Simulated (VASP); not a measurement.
# A VASP study of CdSe (Cadmoselite) (r2SCAN + rVV10): structure first, properties next, part 3 of 8

How well does r2SCAN + rVV10 reproduce what experiment finds for CdSe (Cadmoselite)? The cell is relaxed first, and properties follow on it. The start is a cell from a database of measured crystal structures.

VASP 6.6.1, plane waves and PAW; the level of theory is named at each step.

So far, gap on the k-mesh (eV): step 3 (full relaxation (r2SCAN + rVV10)) 1.07. The relaxed cell has a = 4.316, c = 7.045 Å (conventional setting).

The database entry behind the starting cell differs from later determinations by our own check (inner coordinate of an old entry), so it need not match the best structure at ambient conditions.

## Step 4: Second relaxation

Level of this step: r2SCAN with rVV10; plane waves and PAW (Cd, Se) (VASP).

The basis stayed that of the start cell while the cell moved. A rerun from the cell reached resets it; the error of the finite cutoff stays.

File INCAR:

```
SYSTEM = CdSe
PREC = Accurate
ENCUT = 400
EDIFF = 1E-06
NELM = 100
ISMEAR = 0
SIGMA = 0.05
LREAL = .FALSE.
ALGO = Normal
METAGGA = R2SCAN
LUSE_VDW = .TRUE.
IVDW_NL = 2
BPARAM = 11.95
CPARAM = 0.0093
LASPH = .TRUE.
NBANDS = 24
LORBIT = 11
LWAVE = .FALSE.
LCHARG = .FALSE.
KPAR = 4
IBRION = 2
NSW = 60
ISIF = 3
EDIFFG = -0.01
```

File POSCAR:

```
CdSe
1.0
    4.3156289234      0.0000000000      0.0000000000
   -2.1578144617      3.7374442810      0.0000000000
    0.0000000000      0.0000000000      7.0446329691
Cd Se
2 2
Direct
    0.3333333333      0.6666666667      0.0046907969
    0.6666666667      0.3333333333      0.5046907969
    0.3333333333      0.6666666667      0.3803092031
    0.6666666667      0.3333333333      0.8803092031
```

File KPOINTS:

```
Automatic mesh
0
Gamma
6 6 3
0 0 0
```

Potentials, in the order of the species: Cd and Se (PBE family, release 64).

Command:

```sh
> mpirun -np 4 vasp_std
```

The program printed:

```text
[... set-up lines as in an earlier step ...]
 entering main loop
       N       E                     dE             d eps       ncg     rms          rms(c)
Total rVV10 correction in eV:      1.1451381    44.2282166
Total rVV10 correction in eV:      1.1451381    44.2282166
Total rVV10 correction in eV:      1.1451381    44.2282166
Total rVV10 correction in eV:      1.1451381    44.2282166
DAV:   1     0.143680852002E+03    0.14368E+03   -0.15092E+04   672   0.112E+03
DAV:   2    -0.700920691659E+02   -0.21377E+03   -0.20816E+03   792   0.303E+02
DAV:   3    -0.803247782581E+02   -0.10233E+02   -0.10211E+02   800   0.690E+01
DAV:   4    -0.803891316994E+02   -0.64353E-01   -0.64338E-01   768   0.534E+00
DAV:   5    -0.803896420727E+02   -0.51037E-03   -0.51035E-03   808   0.421E-01    0.823E+00
Total rVV10 correction in eV:      1.1542252    44.2282163
Total rVV10 correction in eV:      1.1542252    44.2282163
Total rVV10 correction in eV:      1.1542252    44.2282163
Total rVV10 correction in eV:      1.1542252    44.2282163
DAV:   6    -0.706622982225E+02    0.97273E+01   -0.71574E+00   680   0.318E+01    0.106E+01
Total rVV10 correction in eV:      1.1589796    44.2282163
Total rVV10 correction in eV:      1.1589796    44.2282163
Total rVV10 correction in eV:      1.1589796    44.2282163
Total rVV10 correction in eV:      1.1589796    44.2282163
DAV:   7    -0.706186207000E+02    0.43678E-01   -0.47548E-01   792   0.573E+00    0.794E+00
Total rVV10 correction in eV:      1.1724614    44.2282163
Total rVV10 correction in eV:      1.1724614    44.2282163
Total rVV10 correction in eV:      1.1724614    44.2282163
Total rVV10 correction in eV:      1.1724614    44.2282163
DAV:   8    -0.706306396400E+02   -0.12019E-01   -0.24371E-01   704   0.506E+00    0.171E+00
Total rVV10 correction in eV:      1.1792205    44.2282163
Total rVV10 correction in eV:      1.1792205    44.2282163
Total rVV10 correction in eV:      1.1792205    44.2282163
Total rVV10 correction in eV:      1.1792205    44.2282163
DAV:   9    -0.706337739140E+02   -0.31343E-02   -0.41311E-02   816   0.133E+00    0.284E-01
Total rVV10 correction in eV:      1.1792060    44.2282163
Total rVV10 correction in eV:      1.1792060    44.2282163
Total rVV10 correction in eV:      1.1792060    44.2282163
Total rVV10 correction in eV:      1.1792060    44.2282163
DAV:  10    -0.706334224566E+02    0.35146E-03   -0.33670E-03   728   0.453E-01    0.157E-01
Total rVV10 correction in eV:      1.1789268    44.2282163
Total rVV10 correction in eV:      1.1789268    44.2282163
Total rVV10 correction in eV:      1.1789268    44.2282163
Total rVV10 correction in eV:      1.1789268    44.2282163
DAV:  11    -0.706333947525E+02    0.27704E-04   -0.19957E-03   736   0.449E-01    0.687E-02
Total rVV10 correction in eV:      1.1788394    44.2282163
Total rVV10 correction in eV:      1.1788394    44.2282163
Total rVV10 correction in eV:      1.1788394    44.2282163
Total rVV10 correction in eV:      1.1788394    44.2282163
DAV:  12    -0.706334166546E+02   -0.21902E-04   -0.11622E-04   760   0.103E-01    0.410E-02
Total rVV10 correction in eV:      1.1789676    44.2282163
Total rVV10 correction in eV:      1.1789676    44.2282163
Total rVV10 correction in eV:      1.1789676    44.2282163
Total rVV10 correction in eV:      1.1789676    44.2282163
DAV:  13    -0.706334135218E+02    0.31328E-05   -0.46966E-05   760   0.682E-02    0.399E-03
Total rVV10 correction in eV:      1.1789692    44.2282163
Total rVV10 correction in eV:      1.1789692    44.2282163
Total rVV10 correction in eV:      1.1789692    44.2282163
Total rVV10 correction in eV:      1.1789692    44.2282163
DAV:  14    -0.706334142852E+02   -0.76340E-06   -0.63541E-07   536   0.626E-03
Total rVV10 correction in eV:      1.1789649    44.2282163
Total rVV10 correction in eV:      1.1789649    44.2282163
Total rVV10 correction in eV:      1.1789649    44.2282163
Total rVV10 correction in eV:      1.1789649    44.2282163
Total rVV10 correction in eV:      1.1789682    44.2282163
Total rVV10 correction in eV:      1.1789682    44.2282163
Total rVV10 correction in eV:      1.1789682    44.2282163
Total rVV10 correction in eV:      1.1789682    44.2282163
   1 F= -.70633414E+02 E0= -.70633414E+02  d E =-.706334E+02
 curvature:   0.00 expect dE= 0.000E+00 dE for cont linesearch  0.000E+00
 trial: gam= 0.00000 g(F)=  0.101E-05 g(S)=  0.389E-05 ort = 0.000E+00 (trialstep = 0.100E+01)
 search vector abs. value=  0.490E-05
 reached required accuracy - stopping structural energy minimisation
```

Wall time 78 s (4 MPI ranks of AMD EPYC 7R43, shared host); peak memory 1.3 GiB; 5.2 min of CPU time.

OUTCAR, selected parts (step 4):

```text
  LATTYP: Found a hexagonal cell.
 ALAT       =     4.3156289234
 C/A-ratio  =     1.6323537297

 Found     14 irreducible k-points:

   ENCUT  =  400.0 eV  29.40 Ry    5.42 a.u.   7.04  7.04 11.49*2*pi/ulx,y,z

   NELECT =      36.0000    total number of electrons

 E-fermi :   0.7777

 k-point     1 :       0.0000    0.0000    0.0000
  band No.  band energies     occupation
    ...
     14      -0.2035      2.00000
     15      -0.2035      2.00000
     16       0.5084      2.00000
     17       0.5589      2.00000
     18       0.5589      2.00000
     19       1.6334      0.00000
     20       3.1835      0.00000
     21       6.9085      0.00000
     22       6.9085      0.00000
     23       7.2051      0.00000
    ...

 k-point     2 :       0.1667    0.0000    0.0000
  band No.  band energies     occupation
    ...
     14      -1.2298      2.00000
     15      -0.7715      2.00000
     16      -0.5252      2.00000
     17       0.3027      2.00000
     18       0.3671      2.00000
     19       2.8947      0.00000
     20       4.1261      0.00000
     21       6.1830      0.00000
     22       7.2494      0.00000
     23       7.2872      0.00000
    ...

  Total        0.0127016      0.0127016     -0.0000880      0.0000000      0.0000000      0.0000000
  in kB        0.1790987      0.1790987     -0.0012413      0.0000000      0.0000000      0.0000000
  external PRESSURE =       0.1189854 kB  Pullay stress =       0.0000000 kB

  energy-cutoff  :      400.00
  volume of cell :      113.63
      direct lattice vectors                 reciprocal lattice vectors
     4.315628923  0.000000000  0.000000000     0.231715937  0.133781259  0.000000000
    -2.157814462  3.737444281  0.000000000     0.000000000  0.267562517  0.000000000
     0.000000000  0.000000000  7.044632969     0.000000000  0.000000000  0.141952037

 POSITION                                       TOTAL-FORCE (eV/Angst)
 -----------------------------------------------------------------------------------
     -0.00000      2.49163      0.03304        -0.000000      0.000000      0.002286
      2.15781      1.24581      3.55536         0.000000     -0.000000      0.002286
     -0.00000      2.49163      2.67914         0.000000      0.000000     -0.002286
      2.15781      1.24581      6.20146         0.000000     -0.000000     -0.002286
 -----------------------------------------------------------------------------------
    total drift:                               -0.000000      0.000000      0.007965

  FREE ENERGIE OF THE ION-ELECTRON SYSTEM (eV)
  ---------------------------------------------------
  free  energy   TOTEN  =       -70.6334142852 eV

  energy  without entropy=      -70.6334142852  energy(sigma->0) =      -70.63341429

 total charge
# of ion       s       p       d       tot
------------------------------------------
    1        0.419   0.302   9.567  10.287
    2        0.419   0.302   9.567  10.287
    3        1.437   2.444   0.021   3.902
    4        1.437   2.444   0.021   3.902
--------------------------------------------------
tot          3.711   5.491  19.176  28.379

[... 5 parts as in an earlier step ...]

[... 7 further parts left out ...]
```

Little changed from the start: no atom moved by 0.005 Å and no cell edge by 0.1 %.

This step gave:

| Quantity | Value |
| --- | --- |
| free energy (TOTEN) | -70.6334 eV |
| Fermi energy | 0.7777 eV |
| pressure | 0.01190 GPa |
| SCF cycles over all ionic steps | 14 |
| gap on the k-mesh | 1.075 eV |
| least direct gap on the k-mesh | 1.075 eV |

It ends with a largest force of 0.002 eV/Å and a pressure of 0.01 GPa. The volume moved by under 0.01 %: the run met its threshold at the first step.

## Step 5: Single point with fields (r2SCAN + rVV10)

A single point on the relaxed cell gives a clean self-consistent state, with density, ELF and potential written out.

Changes to INCAR since step 4:

```diff
@@ -18,7 +18,5 @@
 LWAVE = .FALSE.
-LCHARG = .FALSE.
-KPAR = 4
-IBRION = 2
-NSW = 60
-ISIF = 3
-EDIFFG = -0.01
+LCHARG = .TRUE.
+ISIF = 2
+LELF = .TRUE.
+LVHAR = .TRUE.
```

POSCAR is that of step 4.

KPOINTS is that of step 4.

Command:

```sh
> mpirun -np 4 vasp_std
```

The program printed:

```text
[banner, memory and clock lines left out]
running    4 mpi-ranks, on    1 nodes
 distrk:  each k-point on    4 cores,    1 groups
 distr:  one band on    1 cores,    4 groups

 POSCAR found type information on POSCAR CdSe
 POSCAR found :  2 types and       4 ions
 [... a notice as in an earlier step ...]

 [... a notice as in an earlier step ...]

 LDA part: xc-table for (None), standard interpolation
 POSCAR, INCAR and KPOINTS ok, starting setup
 FFT: planning ... GRIDC
 FFT: planning ... GRID_SOFT
 FFT: planning ... GRID
 WAVECAR not read
 entering main loop
       N       E                     dE             d eps       ncg     rms          rms(c)
Total rVV10 correction in eV:      1.1451381    44.2282166
[... 1 cycle as in an earlier step ...]
DAV:   2    -0.700920691660E+02   -0.21377E+03   -0.20816E+03   792   0.303E+02
DAV:   3    -0.803247782582E+02   -0.10233E+02   -0.10211E+02   800   0.690E+01
[... 1 cycle as in an earlier step ...]
DAV:   5    -0.803896420728E+02   -0.51037E-03   -0.51035E-03   808   0.421E-01    0.823E+00
Total rVV10 correction in eV:      1.1542252    44.2282163
DAV:   6    -0.706622982226E+02    0.97273E+01   -0.71574E+00   680   0.318E+01    0.106E+01
Total rVV10 correction in eV:      1.1589796    44.2282163
DAV:   7    -0.706186207001E+02    0.43678E-01   -0.47548E-01   792   0.573E+00    0.794E+00
Total rVV10 correction in eV:      1.1724614    44.2282163
DAV:   8    -0.706306396401E+02   -0.12019E-01   -0.24371E-01   704   0.506E+00    0.171E+00
Total rVV10 correction in eV:      1.1792205    44.2282163
[... 1 cycle as in an earlier step ...]
Total rVV10 correction in eV:      1.1792060    44.2282163
DAV:  10    -0.706334224567E+02    0.35146E-03   -0.33670E-03   728   0.453E-01    0.157E-01
Total rVV10 correction in eV:      1.1789268    44.2282163
DAV:  11    -0.706333947527E+02    0.27704E-04   -0.19957E-03   736   0.449E-01    0.687E-02
Total rVV10 correction in eV:      1.1788394    44.2282163
[... 1 cycle as in an earlier step ...]
Total rVV10 correction in eV:      1.1789676    44.2282163
DAV:  13    -0.706334135221E+02    0.31325E-05   -0.46966E-05   760   0.682E-02    0.399E-03
Total rVV10 correction in eV:      1.1789692    44.2282163
DAV:  14    -0.706334142852E+02   -0.76306E-06   -0.63540E-07   536   0.626E-03
Total rVV10 correction in eV:      1.1789649    44.2282163
Total rVV10 correction in eV:      1.1789682    44.2282163
   1 F= -.70633414E+02 E0= -.70633414E+02  d E =-.250291E-11
```

It took 43 s on 4 MPI ranks; peak memory 0.65 GiB; 2.8 min of CPU time.

From OUTCAR (step 5):

```text
 Found     14 irreducible k-points:

   NELECT =      36.0000    total number of electrons

 E-fermi :   0.7777

  Total        0.0127016      0.0127016     -0.0000880      0.0000000      0.0000000      0.0000000
  in kB        0.1790986      0.1790986     -0.0012410      0.0000000      0.0000000      0.0000000
  external PRESSURE =       0.1189854 kB  Pullay stress =       0.0000000 kB

 POSITION                                       TOTAL-FORCE (eV/Angst)
 -----------------------------------------------------------------------------------
     -0.00000      2.49163      0.03304         0.000000      0.000000      0.002286
      2.15781      1.24581      3.55536        -0.000000      0.000000      0.002286
     -0.00000      2.49163      2.67914         0.000000      0.000000     -0.002286
      2.15781      1.24581      6.20146        -0.000000     -0.000000     -0.002286
 -----------------------------------------------------------------------------------
    total drift:                               -0.000000      0.000000      0.007965

  energy  without entropy=      -70.6334142851  energy(sigma->0) =      -70.63341429

[... 18 parts as in an earlier step ...]
```

This step gave:

- SCF cycles: 14

Valence electrons inside each PAW sphere by angular momentum. Sphere charges, by row:

```csv
atom,s (e),p (e),d (e),tot (e)
Cd1,0.419,0.302,9.567,10.29
Cd2,0.419,0.302,9.567,10.29
Se3,1.437,2.444,0.021,3.902
Se4,1.437,2.444,0.021,3.902
```

Electrostatic potential energy in the ac plane at fractional y = 0.333, with atoms of Cd and Se within 0.2 Å of it. With pseudopotentials it is smooth inside the atoms' cores, unlike the true potential.

Values in eV, 22 rows by 14 columns, each cell a mean:
```
  1   0   0   0   1   1  -2 -19 -37 -42 -40 -25  -5   1
  2   2   1   1   2   1  -6 -34 -40 -32 -39 -39 -13  -1
  3   3   3   3   3   1  -8 -38 -38 -19 -32 -42 -17  -1
  4   4   4   4   4   2  -4 -30 -41 -39 -41 -36 -10   1
  4   4   5   5   4   3   0 -11 -27 -35 -31 -16  -2   2
  5   5   5   5   5   4   3   0  -4  -7  -5  -1   2   4
  4   5   5   5   5   4   3   1  -1  -2  -1   0   2   4
  4   5   5   5   4   3   1  -2  -6  -7  -6  -3   0   3
  3   4   5   4   4   2  -2  -9 -11 -12 -11 -10  -4   0
  3   4   4   4   3   0  -6 -11 -13 -13 -13 -12  -8  -2
  2   3   4   3   3  -1  -7 -12 -13 -13 -13 -12  -9  -3
  2   3   2   2   2   0  -6 -11 -13 -13 -13 -12  -8  -2
  2   2   1   2   2   1  -3  -9 -11 -12 -12 -10  -5   0
  2   2   1   1   2   2   0  -4  -7  -9  -8  -5  -1   2
  3   2   2   2   3   3   3   1   0  -1   0   1   2   3
  4   3   3   3   4   4   4   3   3   3   3   3   4   4
  4   4   4   4   4   4   5   4   4   4   4   4   5   5
  4   4   4   4   4   4   5   5   5   5   5   5   5   5
  4   3   3   3   3   4   4   5   5   5   5   5   5   4
  3   2   1   2   2   3   4   4   4   4   4   4   4   4
  2   1   0   0   1   3   3   2   1   0   1   2   3   3
  1   0  -1  -1   1   2   1  -2  -8 -13 -10  -3   1   2
```
Columns run along a (4.3 Å; values clipped at the 3rd and 97th percentile), rows up along c (7.0 Å). Atoms in or near the plane, at fractional coordinates: Cd at (0.67, 0.50), Se at (0.67, 0.88).

ELF in the ac plane at fractional y = 0.333, with atoms of Cd and Se within 0.2 Å of it. It is the smooth field of the valence electrons, not physical close to the nuclei.

Ten even steps from '0' (0.00) to '9' (0.85), each cell a mean:
```
31112699999997
41113799867998
42113799756998
41013799878998
31003689999997
20001468999875
10000134444432
00000112222211
11111122212221
12322122000221
24553221000121
46775222000122
57876322212222
67887422233213
67776421121113
56665311111112
34443210000001
11221000000000
01111000111000
11111123454321
11211247788752
21212479999985
```
Columns run along a (4.3 Å), rows up along c (7.0 Å). Atoms in or near the plane, at fractional coordinates: Cd at (0.67, 0.50), Se at (0.67, 0.88).

Valence density in the ac plane at fractional y = 0.333, with atoms of Cd and Se within 0.2 Å of it. It is the smooth field of the valence electrons, not physical close to the nuclei.

Ten steps, logarithmic in the rise over the least value, from '_' (-0.1 e/Å³) to '@' (9.0 e/Å³), each cell a mean:
```
--::::::----====++++++++==--
--::::::::--==++==--==++==--
::::::::::--==++==__--++==--
::::::::::--==++++====++==--
::::::::::::--==++++++====--
::::..::::::----========--::
::::....::::::----==----::::
::::..::::::::--======----::
::::::::::::--++**##**++--::
::::::::::--==**%%@@%%##==--
::::::::::--==##@@@@@@%%++--
------------==**%%@@%%##++--
--------------++**####++==--
----------------==++==------
::------::::::::::--::::::::
::::::::::::::::::::::::::::
::::::::::::::::::::::::::::
::::::::::::::::::::::::::::
::::::::::::::::::::::::::::
::::::::::::::::::::::::::::
::::::::::::::----------::::
::::----::----==========----
```
Columns run along a (4.3 Å), rows up along c (7.0 Å). Atoms in or near the plane, at fractional coordinates: Cd at (0.67, 0.50), Se at (0.67, 0.88).

In this run the pressure is 0.01 GPa, small enough to go on.

(Part 3 of 8 ends here.)

[Lines on the potential files, build, host, timing and source positions are cut from VASP's logs without a mark.]

[Logs are printed without paths, hosts, clocks, repeated set-up lines and the standing remarks that a program may print on its own settings, such as how far it seeks lower states.]

[Hosts, paths, dates, database ids (printed as entryN), source tags and the programs' standing remarks are cut or masked in the printed files.]

[A measured line is paired with the nearest computed mode of its activity, which favours agreement.]

[In band tables of VASP the shares of atoms and orbitals are scaled to a sum of 1 inside the atoms' spheres.]
